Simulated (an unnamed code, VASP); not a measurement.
# SiO2 (amorphous SiO2): VASP beside the unnamed code

One calculation is typed for both programs; each brings its own data sets. How far apart do they land? The cell is taken from a series of runs on this material, whose earlier steps may have relaxed, scaled, displaced or heated it; both programs get it as it stands.

Method: plane waves, with VASP 6.6.1 beside it; PBE, in the unnamed code.

### Step 1. Set-up

The cell holds 84 atoms: 28 Si and 56 O. Its edges and angles: a = 10.829 Å, b = 10.829 Å, c = 10.829 Å, α = 90.0°, β = 90.0°, γ = 90.0°. As first built, before any earlier steps moved the atoms or strained the cell (in the runner's words): 84 atoms (28 Si, 56 O) placed at random at 2.2 g/cm^3, melted at 4000 K for 10 ps at fixed volume with the Buckingham and Coulomb pair potential of Guillot and Sator (Geochim. Cosmochim. Acta 71, 1249 (2007)) with the boron terms of Wang et al. (J. Non-Cryst. Solids 498, 294 (2018)). Quenched from 4000 K to 300 K at 100 K/ps and fixed volume, held 5 ps, then minimised at fixed cell.

### Step 2. VASP: single point, PBE, pair 1

With cell and atoms fixed, the geometry can't cause a difference; cores, projectors, grids and the points listed under the comparison can.

Lines of VASP's logs that name or quote its potential files are left out.

Input file INCAR:

```
SYSTEM = SiO2
PREC = Accurate
ENCUT = 520
EDIFF = 1E-06
NELM = 120
ISMEAR = -1
SIGMA = 0.025
LREAL = Auto
ALGO = Normal
GGA = PE
NBANDS = 288
LORBIT = 11
LWAVE = .FALSE.
LCHARG = .FALSE.
ISIF = 2
LASPH = .TRUE.
GGA_COMPAT = .FALSE.
EFERMI = MIDGAP
NCORE = 2
```

Input file POSCAR:

```
SiO2
1.0
   10.8288000000      0.0000000000      0.0000000000
    0.0000000000     10.8288000000      0.0000000000
    0.0000000000      0.0000000000     10.8288000000
Si O
28 56
Direct
    0.4733500000      0.5210900000      0.2670100000
    0.6604500000      0.9558700000      0.9084800000
    0.7452700000      0.9015300000      0.1608900000
    0.8948600000      0.1338000000      0.1462400000
    0.1076700000      0.5202300000      0.9673700000
    0.2840300000      0.1676200000      0.3491700000
    0.7529500000      0.6064900000      0.2062000000
    0.9051600000      0.3317400000      0.5797100000
    0.4403600000      0.3781200000      0.0085100000
    0.0610100000      0.8436600000      0.7515000000
    0.1216600000      0.7530600000      0.4792200000
    0.8174700000      0.4938600000      0.9323200000
    0.1199300000      0.3288100000      0.1812000000
    0.7327300000      0.5546800000      0.6735200000
    0.7033500000      0.2399500000      0.9942400000
    0.4718600000      0.5373900000      0.5493800000
    0.7939200000      0.0835600000      0.4895400000
    0.1635800000      0.1904600000      0.6123900000
    0.2870100000      0.1448000000      0.8810200000
    0.0590300000      0.0140900000      0.4256000000
    0.3527000000      0.5762800000      0.8116200000
    0.3864100000      0.8586300000      0.9104600000
    0.9889300000      0.5115000000      0.3659900000
    0.4089600000      0.7601500000      0.3925000000
    0.0525000000      0.0295300000      0.9577600000
    0.7818600000      0.8401100000      0.6673700000
    0.5450700000      0.0208000000      0.3298200000
    0.1491200000      0.7814700000      0.0184200000
    0.6622400000      0.0733800000      0.4138300000
    0.7554200000      0.8982100000      0.0102100000
    0.8014300000      0.9512600000      0.5655500000
    0.7426700000      0.7584300000      0.2074600000
    0.1206300000      0.6408500000      0.0616400000
    0.1215100000      0.7701100000      0.8681000000
    0.0407000000      0.8658100000      0.4181700000
    0.9149400000      0.8163100000      0.7343000000
    0.4484300000      0.4723800000      0.4117500000
    0.3811700000      0.7266200000      0.8303500000
    0.2937300000      0.8235000000      0.0256400000
    0.7458500000      0.6987900000      0.6249600000
    0.2143400000      0.5373100000      0.8618200000
    0.7341000000      0.5596000000      0.8248900000
    0.0404400000      0.2785100000      0.6258800000
    0.3372800000      0.9982800000      0.8636800000
    0.9660000000      0.5185100000      0.9158700000
    0.9275100000      0.0869700000      0.4140900000
    0.1323500000      0.3924800000      0.0447700000
    0.1255900000      0.7911500000      0.6261600000
    0.2619600000      0.7679300000      0.4255400000
    0.8570200000      0.9967000000      0.1999700000
    0.9376200000      0.3933900000      0.4453600000
    0.5780900000      0.3185600000      0.0176000000
    0.8100300000      0.2128400000      0.5691900000
    0.7933500000      0.3435900000      0.9288200000
    0.2397000000      0.1847000000      0.7421200000
    0.2515200000      0.2222600000      0.4898100000
    0.0687700000      0.9067000000      0.0464000000
    0.6689900000      0.1073600000      0.9261500000
    0.8702300000      0.5699700000      0.2938300000
    0.0594000000      0.9834700000      0.8140300000
    0.4253800000      0.1161200000      0.3291500000
    0.6179100000      0.9747800000      0.2032100000
    0.5277200000      0.8939100000      0.9451000000
    0.1763900000      0.0577300000      0.3404800000
    0.6234900000      0.5425400000      0.2523200000
    0.6919300000      0.9036000000      0.7709900000
    0.0836700000      0.4469900000      0.2687600000
    0.4737000000      0.6835000000      0.5064100000
    0.9306500000      0.1029200000      0.0003200000
    0.0586700000      0.6194400000      0.4473100000
    0.1700500000      0.1206600000      0.9743600000
    0.4209700000      0.6646700000      0.2747100000
    0.1074000000      0.0553200000      0.5653500000
    0.4206200000      0.4444000000      0.1465400000
    0.6062500000      0.5033100000      0.6089200000
    0.3632700000      0.2592600000      0.9469300000
    0.4805300000      0.8914800000      0.3790100000
    0.0066100000      0.2262300000      0.1885700000
    0.7655100000      0.2089200000      0.1292800000
    0.4373100000      0.4916200000      0.9065300000
    0.2418300000      0.2643900000      0.2418100000
    0.8415000000      0.4512000000      0.6480800000
    0.7808800000      0.5517200000      0.0674600000
    0.3759100000      0.5344400000      0.6674200000
```

Input file KPOINTS:

```
Automatic mesh
0
Gamma
1 1 1
0 0 0
```

The projector-augmented-wave data sets are Si and O (PBE family, release 64).

Command:

```sh
$ mpirun -np 8 vasp_gam
```

Numbers of over 12 decimals in the logs are rounded to 6 here.

What it wrote:

```text
[banner, memory and clock lines left out]
running    8 mpi-ranks, on    1 nodes
[...]
LDA part: xc-table for (Slater+PW92), standard interpolation
 POSCAR, INCAR and KPOINTS ok, starting setup
[...]
entering main loop
       N       E                     dE             d eps       ncg     rms          rms(c)
DAV:   1     0.419978871168E+04    0.41998E+04   -0.26000E+05   584   0.150E+03
DAV:   2    -0.353060354012E+03   -0.45528E+04   -0.44147E+04   712   0.369E+02
DAV:   3    -0.735897874191E+03   -0.38284E+03   -0.38045E+03   680   0.115E+02
DAV:   4    -0.743883943797E+03   -0.79861E+01   -0.79530E+01   704   0.179E+01
[...]
DAV:  17    -0.653691129221E+03   -0.68553E-05   -0.11832E-04   696   0.286E-02    0.203E-02
DAV:  18    -0.653691127220E+03    0.20012E-05   -0.11154E-05   680   0.946E-03    0.151E-02
DAV:  19    -0.653691126710E+03    0.50970E-06   -0.29120E-06   536   0.418E-03
   1 F= -.65369113E+03 E0= -.65369113E+03  d E =0.000000E+00
```

Hardware: 8 MPI ranks of Intel Xeon Platinum 8259CL at 2.50GHz (Skylake/Cascade Lake), shared host.

OUTCAR, selected parts (step 2):

```text
  Total      -20.4508283    -53.4124653    -18.6913262     -9.6392857    -12.3135063     -1.9020150
  in kB      -25.8036111    -67.3925994    -23.5835783    -12.1622643    -15.5364332     -2.3998468
  external PRESSURE =     -38.9265963 kB  Pullay stress =       0.0000000 kB

 POSITION                                       TOTAL-FORCE (eV/Angst)
 -----------------------------------------------------------------------------------
      5.12581      5.64278      2.89140         0.809097      1.532925      0.414916
[...]
8.59720      0.90485      5.30113         0.559821     -0.722657      0.369425
      1.77138      2.06245      6.63145        -0.619534     -1.128016     -1.017638
      3.10797      1.56801      9.54039        -0.633567     -1.040536      0.137807
      0.63922      0.15258      4.60874         1.069855      0.525851      1.312966
      3.81932      6.24042      8.78887        -0.159744      0.112571      1.009209
      4.18436      9.29793      9.85919        -0.485839      0.393393      0.191225
     10.70893      5.53893      3.96323        -0.447537     -0.761103     -0.254092
      4.42855      8.23151      4.25030         0.102879     -1.159537      0.514398
      0.56851      0.31977     10.37139         0.641879     -0.894825     -0.533820
      8.46661      9.09738      7.22682         1.255710      0.575245      0.962359
      5.90245      0.22524      3.57155         0.450644     -1.190835      0.092334
      1.61479      8.46238      0.19947         0.012174      0.939368     -2.528889
[...]
-----------------------------------------------------------------------------------
    total drift:                                0.004072      0.031314      0.002112

  FREE ENERGIE OF THE ION-ELECTRON SYSTEM (eV)
  ---------------------------------------------------
  free  energy   TOTEN  =      -653.6911267104 eV

  energy  without entropy=     -653.6911267104  energy(sigma->0) =     -653.69112671

[... 3 further parts left out ...]
[key lines of the parts left out:]
E-fermi :   2.3692
```

The run ends at a pressure of -3.89 GPa, with forces up to 2.7 eV/Å.

### Step 3. The unnamed code: single point, PBE, pair 1

The unnamed code runs on its default PAW (the set named soft_2) files.

The same cell, functional, mesh and smearing now go to the unnamed code, which takes its cutoff from its data sets.

Input file input.yaml:

```yaml
crystal:
  lattice:
    - [10.8288, 0.0, 0.0]
    - [0.0, 10.8288, 0.0]
    - [0.0, 0.0, 10.8288]
  atoms:
    - { symbol: Si, position: [0.47335, 0.52109, 0.26701] }
    - { symbol: Si, position: [0.66045, 0.95587, 0.90848] }
    - { symbol: Si, position: [0.74527, 0.90153, 0.16089] }
    - { symbol: Si, position: [0.89486, 0.1338, 0.14624] }
    - { symbol: Si, position: [0.10767, 0.52023, 0.96737] }
    - { symbol: Si, position: [0.28403, 0.16762, 0.34917] }
    - { symbol: Si, position: [0.75295, 0.60649, 0.2062] }
    - { symbol: Si, position: [0.90516, 0.33174, 0.57971] }
    - { symbol: Si, position: [0.44036, 0.37812, 0.00851] }
    - { symbol: Si, position: [0.06101, 0.84366, 0.7515] }
    - { symbol: Si, position: [0.12166, 0.75306, 0.47922] }
    - { symbol: Si, position: [0.81747, 0.49386, 0.93232] }
    - { symbol: Si, position: [0.11993, 0.32881, 0.1812] }
    - { symbol: Si, position: [0.73273, 0.55468, 0.67352] }
    - { symbol: Si, position: [0.70335, 0.23995, 0.99424] }
    - { symbol: Si, position: [0.47186, 0.53739, 0.54938] }
    - { symbol: Si, position: [0.79392, 0.08356, 0.48954] }
    - { symbol: Si, position: [0.16358, 0.19046, 0.61239] }
    - { symbol: Si, position: [0.28701, 0.1448, 0.88102] }
    - { symbol: Si, position: [0.05903, 0.01409, 0.4256] }
    - { symbol: Si, position: [0.3527, 0.57628, 0.81162] }
    - { symbol: Si, position: [0.38641, 0.85863, 0.91046] }
    - { symbol: Si, position: [0.98893, 0.5115, 0.36599] }
    - { symbol: Si, position: [0.40896, 0.76015, 0.3925] }
    - { symbol: Si, position: [0.0525, 0.02953, 0.95776] }
    - { symbol: Si, position: [0.78186, 0.84011, 0.66737] }
    - { symbol: Si, position: [0.54507, 0.0208, 0.32982] }
    - { symbol: Si, position: [0.14912, 0.78147, 0.01842] }
    - { symbol: O, position: [0.66224, 0.07338, 0.41383] }
    - { symbol: O, position: [0.75542, 0.89821, 0.01021] }
    - { symbol: O, position: [0.80143, 0.95126, 0.56555] }
    - { symbol: O, position: [0.74267, 0.75843, 0.20746] }
    - { symbol: O, position: [0.12063, 0.64085, 0.06164] }
    - { symbol: O, position: [0.12151, 0.77011, 0.8681] }
    - { symbol: O, position: [0.0407, 0.86581, 0.41817] }
    - { symbol: O, position: [0.91494, 0.81631, 0.7343] }
    - { symbol: O, position: [0.44843, 0.47238, 0.41175] }
    - { symbol: O, position: [0.38117, 0.72662, 0.83035] }
    - { symbol: O, position: [0.29373, 0.8235, 0.02564] }
    - { symbol: O, position: [0.74585, 0.69879, 0.62496] }
    - { symbol: O, position: [0.21434, 0.53731, 0.86182] }
    - { symbol: O, position: [0.7341, 0.5596, 0.82489] }
    - { symbol: O, position: [0.04044, 0.27851, 0.62588] }
    - { symbol: O, position: [0.33728, 0.99828, 0.86368] }
    - { symbol: O, position: [0.966, 0.51851, 0.91587] }
    - { symbol: O, position: [0.92751, 0.08697, 0.41409] }
    - { symbol: O, position: [0.13235, 0.39248, 0.04477] }
    - { symbol: O, position: [0.12559, 0.79115, 0.62616] }
    - { symbol: O, position: [0.26196, 0.76793, 0.42554] }
    - { symbol: O, position: [0.85702, 0.9967, 0.19997] }
    - { symbol: O, position: [0.93762, 0.39339, 0.44536] }
    - { symbol: O, position: [0.57809, 0.31856, 0.0176] }
    - { symbol: O, position: [0.81003, 0.21284, 0.56919] }
    - { symbol: O, position: [0.79335, 0.34359, 0.92882] }
    - { symbol: O, position: [0.2397, 0.1847, 0.74212] }
    - { symbol: O, position: [0.25152, 0.22226, 0.48981] }
    - { symbol: O, position: [0.06877, 0.9067, 0.0464] }
    - { symbol: O, position: [0.66899, 0.10736, 0.92615] }
    - { symbol: O, position: [0.87023, 0.56997, 0.29383] }
    - { symbol: O, position: [0.0594, 0.98347, 0.81403] }
    - { symbol: O, position: [0.42538, 0.11612, 0.32915] }
    - { symbol: O, position: [0.61791, 0.97478, 0.20321] }
    - { symbol: O, position: [0.52772, 0.89391, 0.9451] }
    - { symbol: O, position: [0.17639, 0.05773, 0.34048] }
    - { symbol: O, position: [0.62349, 0.54254, 0.25232] }
    - { symbol: O, position: [0.69193, 0.9036, 0.77099] }
    - { symbol: O, position: [0.08367, 0.44699, 0.26876] }
    - { symbol: O, position: [0.4737, 0.6835, 0.50641] }
    - { symbol: O, position: [0.93065, 0.10292, 0.00032] }
    - { symbol: O, position: [0.05867, 0.61944, 0.44731] }
    - { symbol: O, position: [0.17005, 0.12066, 0.97436] }
    - { symbol: O, position: [0.42097, 0.66467, 0.27471] }
    - { symbol: O, position: [0.1074, 0.05532, 0.56535] }
    - { symbol: O, position: [0.42062, 0.4444, 0.14654] }
    - { symbol: O, position: [0.60625, 0.50331, 0.60892] }
    - { symbol: O, position: [0.36327, 0.25926, 0.94693] }
    - { symbol: O, position: [0.48053, 0.89148, 0.37901] }
    - { symbol: O, position: [0.00661, 0.22623, 0.18857] }
    - { symbol: O, position: [0.76551, 0.20892, 0.12928] }
    - { symbol: O, position: [0.43731, 0.49162, 0.90653] }
    - { symbol: O, position: [0.24183, 0.26439, 0.24181] }
    - { symbol: O, position: [0.8415, 0.4512, 0.64808] }
    - { symbol: O, position: [0.78088, 0.55172, 0.06746] }
    - { symbol: O, position: [0.37591, 0.53444, 0.66742] }
kpoints:
  mp_grid: { grid: [1, 1, 1] }
hamiltonian:
  xc: pbe
scf:
  occupations: { method: fermi_dirac, width: 0.025 }
output:
  forces: true
```

Command:

```sh
$ dft run input.yaml --threads 4 --pin off --max-ram 8192MiB --backend cpu --events-out ev --progress --plain --runs-dir out
```

What it wrote:

```text
Engine: dft, aarch64-unknown-linux-gnu
Pseudopotentials: kind: paw
Pseudopotential: Si, paw, valence charge 4, recommended cutoff 420 eV (normal), Si.paw
Pseudopotential: O, paw, valence charge 6, recommended cutoff 420 eV (normal), O.paw
Functional definition: PBE
  parameter kappa = 0.804
  parameter beta = 0.066725
  exchange = pbe_x(kappa = kappa, mu = beta*pi^2/3)
  correlation = pbe_c(beta = beta)
Crystal: 84 atoms, lattice volume = 1269.817 Å³
Basis set: ecut = 420 eV, 24837 PW (Γ), exchange–correlation on 150×150×150 points (8 copies of the dense FFT grid, shifted against one another)
Bands: 308, of which v1, the nominal top of the filled ones, is band 224 counted from 1 (223 counted from 0)
Symmetry: 1 space group operations
Space group: P1 (ITA 1), of the structure as read, at distance tolerance 1.1e-4 Å
k-points: 1
Non-local potential: Si, projectors of the file, l = 0: 2, l = 1: 2, l = 2: 2
Non-local potential: O, projectors of the file, l = 0: 2, l = 1: 2, l = 2: 1
PAW form: soft (Blöchl's): semilocal exchange-correlation on the pseudo side does not see the compensation charge
PAW one-centre angular grid: Si, 110 points (default); XC on 64 Gauss nodes
PAW one-centre angular grid: O, 110 points (default); XC on 64 Gauss nodes
Initial density: superposition of atomic densities (neutral atoms: chi_scale 0, normalization atom), corrected by the library's trained network
Initial wavefunctions: pseudopotential atomic-orbital guess
Functional: x = pbe(κ = 0.804, μ = 0.219515), c = pbe(β = 0.066725)
SCF iter   1: F=—  HF=-49663.684615 eV  |F-HF|=—  |Δ(HF+E_count)|=         —  Δρ=2.04e-3  dr2=4.68e-2  ethr=1.77e-3  ⟨swp⟩=7.0  Hψ=1534  notcnv=0  defer=42
preconditioner: auto → Resta (q_TF=auto, 2.293 Å⁻¹)  ε∞=2.9  [insulator: Δε(μ)=4.457 eV  Ē_g=15.936 eV  σ=0.025 eV  W_gap=1.00  n_scr=250 (ndim 8)  ℏωp=22.1 eV  f_vac=0.241  D(μ)=0.00/eV (n_scr^D=0)  ε∞_Penn≈2.9]
SCF iter   2: F=—  HF=-49663.682902 eV  |F-HF|=—  |Δ(HF+E_count)|=   1.71e-3  Δρ=9.95e-4  dr2=9.98e-3  ethr=1.04e-5  ⟨swp⟩=2.0  Hψ=482  notcnv=0  defer=75
SCF iter   3: F=—  HF=-49663.686698 eV  |F-HF|=—  |Δ(HF+E_count)|=   3.80e-3  Δρ=3.95e-4  dr2=2.39e-3  ethr=2.23e-6  ⟨swp⟩=2.0  Hψ=410  notcnv=0  defer=27
automatic band count: iteration 3 solves 260 bands in place of 308: the levels show a gap, and the empty bands left out lie too high to hold charge; the band table lists the bands solved (type scf.n_extra_bands for more)
SCF iter   4: F=—  HF=-49663.686839 eV  |F-HF|=—  |Δ(HF+E_count)|=   1.41e-4  Δρ=1.10e-4  dr2=2.09e-4  ethr=5.34e-7  ⟨swp⟩=2.0  Hψ=396  notcnv=0  defer=27
SCF iter   5: F=—  HF=-49663.686815 eV  |F-HF|=—  |Δ(HF+E_count)|=   2.42e-5  Δρ=6.74e-5  dr2=4.53e-5  ethr=4.67e-8  ⟨swp⟩=2.0  Hψ=401  notcnv=0  defer=27
SCF iter   6: F=—  HF=-49663.684590 eV  |F-HF|=—  |Δ(HF+E_count)|=   2.23e-3  Δρ=1.76e-5  dr2=3.77e-6  ethr=1.01e-8  ⟨swp⟩=3.0  Hψ=483  notcnv=0  defer=27
SCF iter   7: F=—  HF=-49663.684589 eV  |F-HF|=—  |Δ(HF+E_count)|=   8.84e-7  Δρ=5.89e-6  dr2=4.88e-7  ethr=8.42e-10  ⟨swp⟩=2.0  Hψ=404  notcnv=0  defer=27
SCF iter   8: F=—  HF=-49663.684588 eV  |F-HF|=—  |Δ(HF+E_count)|=   2.79e-7  Δρ=3.82e-6  dr2=1.55e-7  ethr=2.23e-11  ⟨swp⟩=5.0  Hψ=970  notcnv=0
SCF iter   9: F=-49663.684588 eV  HF=-49663.684588 eV  |F-HF|=1.57e-8  |Δ(HF+E_count)|=   8.07e-8  Δρ=8.04e-7  dr2=1.01e-8  ethr=2.23e-11  ⟨swp⟩=4.0  Hψ=879  notcnv=0
SCF 1 converged in 9 iterations: F = -49663.684588 eV  dr2 = 1.01e-8
  greatest PAW one-centre occupation: 0.866 electrons in one spin orbital (limit 2), on the O atom at site 68 (counted from 0), in its partial waves of l = 0
SCF converged after 9 iterations
Free energy (F): -49663.684588 eV
Harris-Foulkes:  -49663.684588 eV  (|F-HF|=1.57e-8)
Internal energy: -49663.684588 eV  (E = F + TS)
E sigma→0 (E₀):  -49663.684588 eV
Fermi energy:    3.576232 eV
--- Per-component energies (eV) ---
  E_band       = -2560.053066
  E_kinetic    = 11192.899978
  E_local      = -34735.178779  (includes V_loc(G=0)·N_el)
  E_nonlocal   = 3338.573529
  E_hartree    = 13190.884804
  E_xc         = -5694.244064
  E_vxc        = -6606.844703  (∫ρ·V_xc dr)
  E_paw        = -23262.510293  (= ΣΔE_a)
  E_vpaw       = -2131.420327  (= ΣTr[D̂ρ^β])
  E_aug_tail   = 0.143537  (compensation charges beyond the density's cutoff)
  E_ewald      = -13694.253301
  E_smearing   = -0.000000  (= −TS)
  E_closure    = 0.000000  (closes the sum)
  Σ components = -49663.684588   (vs F -49663.684588, Δ=0.00e0)
--- Forces (eV/Å), atoms counted from 1 ---
  atom   1  Si     0.82193565     1.57812944     0.44346751
  atom   2  Si     0.17746431    -0.26934166     0.34024919
  atom   3  Si    -0.38995489     0.41753147    -0.62296238
  atom   4  Si    -0.11502383     0.09794382    -1.43708018
  atom   5  Si    -0.11764055     0.53060248    -0.02677704
  atom   6  Si    -1.84130149    -0.70672005     1.05948955
  atom   7  Si     0.11210498    -0.43301249    -0.47774113
  atom   8  Si     0.60382727     0.22684189    -1.14239684
  atom   9  Si     1.06086456    -0.09630381    -0.99313387
  atom  10  Si    -0.74681402    -0.18105452     1.19251388
  atom  11  Si     0.37920078     0.88556865     0.05583549
  atom  12  Si     0.09713157    -0.21885894     0.81369516
  atom  13  Si    -1.24371647     0.28506501     0.79691148
  atom  14  Si     0.05167633    -0.12645373     0.21227020
  atom  15  Si    -0.29294342     0.25798710     0.28120599
  atom  16  Si     0.51024548     1.91926267    -0.59312854
  atom  17  Si     0.60066968    -0.72583646     0.37446250
  atom  18  Si    -0.64554920    -1.16439970    -1.06945762
  atom  19  Si    -0.66913676    -1.07225055     0.15494421
  atom  20  Si     1.09623464     0.54161267     1.35551177
  atom  21  Si    -0.15544229     0.10889352     1.03727925
  atom  22  Si    -0.50984129     0.39975650     0.20446744
  atom  23  Si    -0.45250846    -0.77994722    -0.25260298
  atom  24  Si     0.10710827    -1.21881815     0.51855219
[...]
atom  77  O     -0.17740709     0.01821888     0.19327570
  atom  78  O     -0.11479862    -0.26914268     0.36603264
  atom  79  O     -0.22570886     0.28627707     0.30282709
  atom  80  O      0.28923391    -0.17315438     0.17078847
  atom  81  O      0.70677658     0.22418971    -0.38552684
  atom  82  O      0.07293627    -0.23704340     0.16077889
  atom  83  O     -0.18411527     0.23273580    -0.08152184
  atom  84  O     -0.43135103    -0.42185093    -0.01697208
  max |Σ_I F_I| component: 5.45e-5 eV/Å
```

The job ended after 8.8 s (4 threads of Arm Neoverse V2, shared host; peak memory 1.4 GiB).

(Part 1 of 2 ends here.)

[Lines on the potential files, build, host, timing and source positions are cut from VASP's logs without a mark.]

[Logs are printed without paths, hosts, clocks, repeated set-up lines and the standing remarks that a program may print on its own settings, such as how far it seeks lower states.]

[Hosts, paths, dates, database ids (printed as entryN), source tags and the programs' standing remarks are cut or masked in the printed files.]

[VASP runs that did not converge can be left out without a line of their own.]
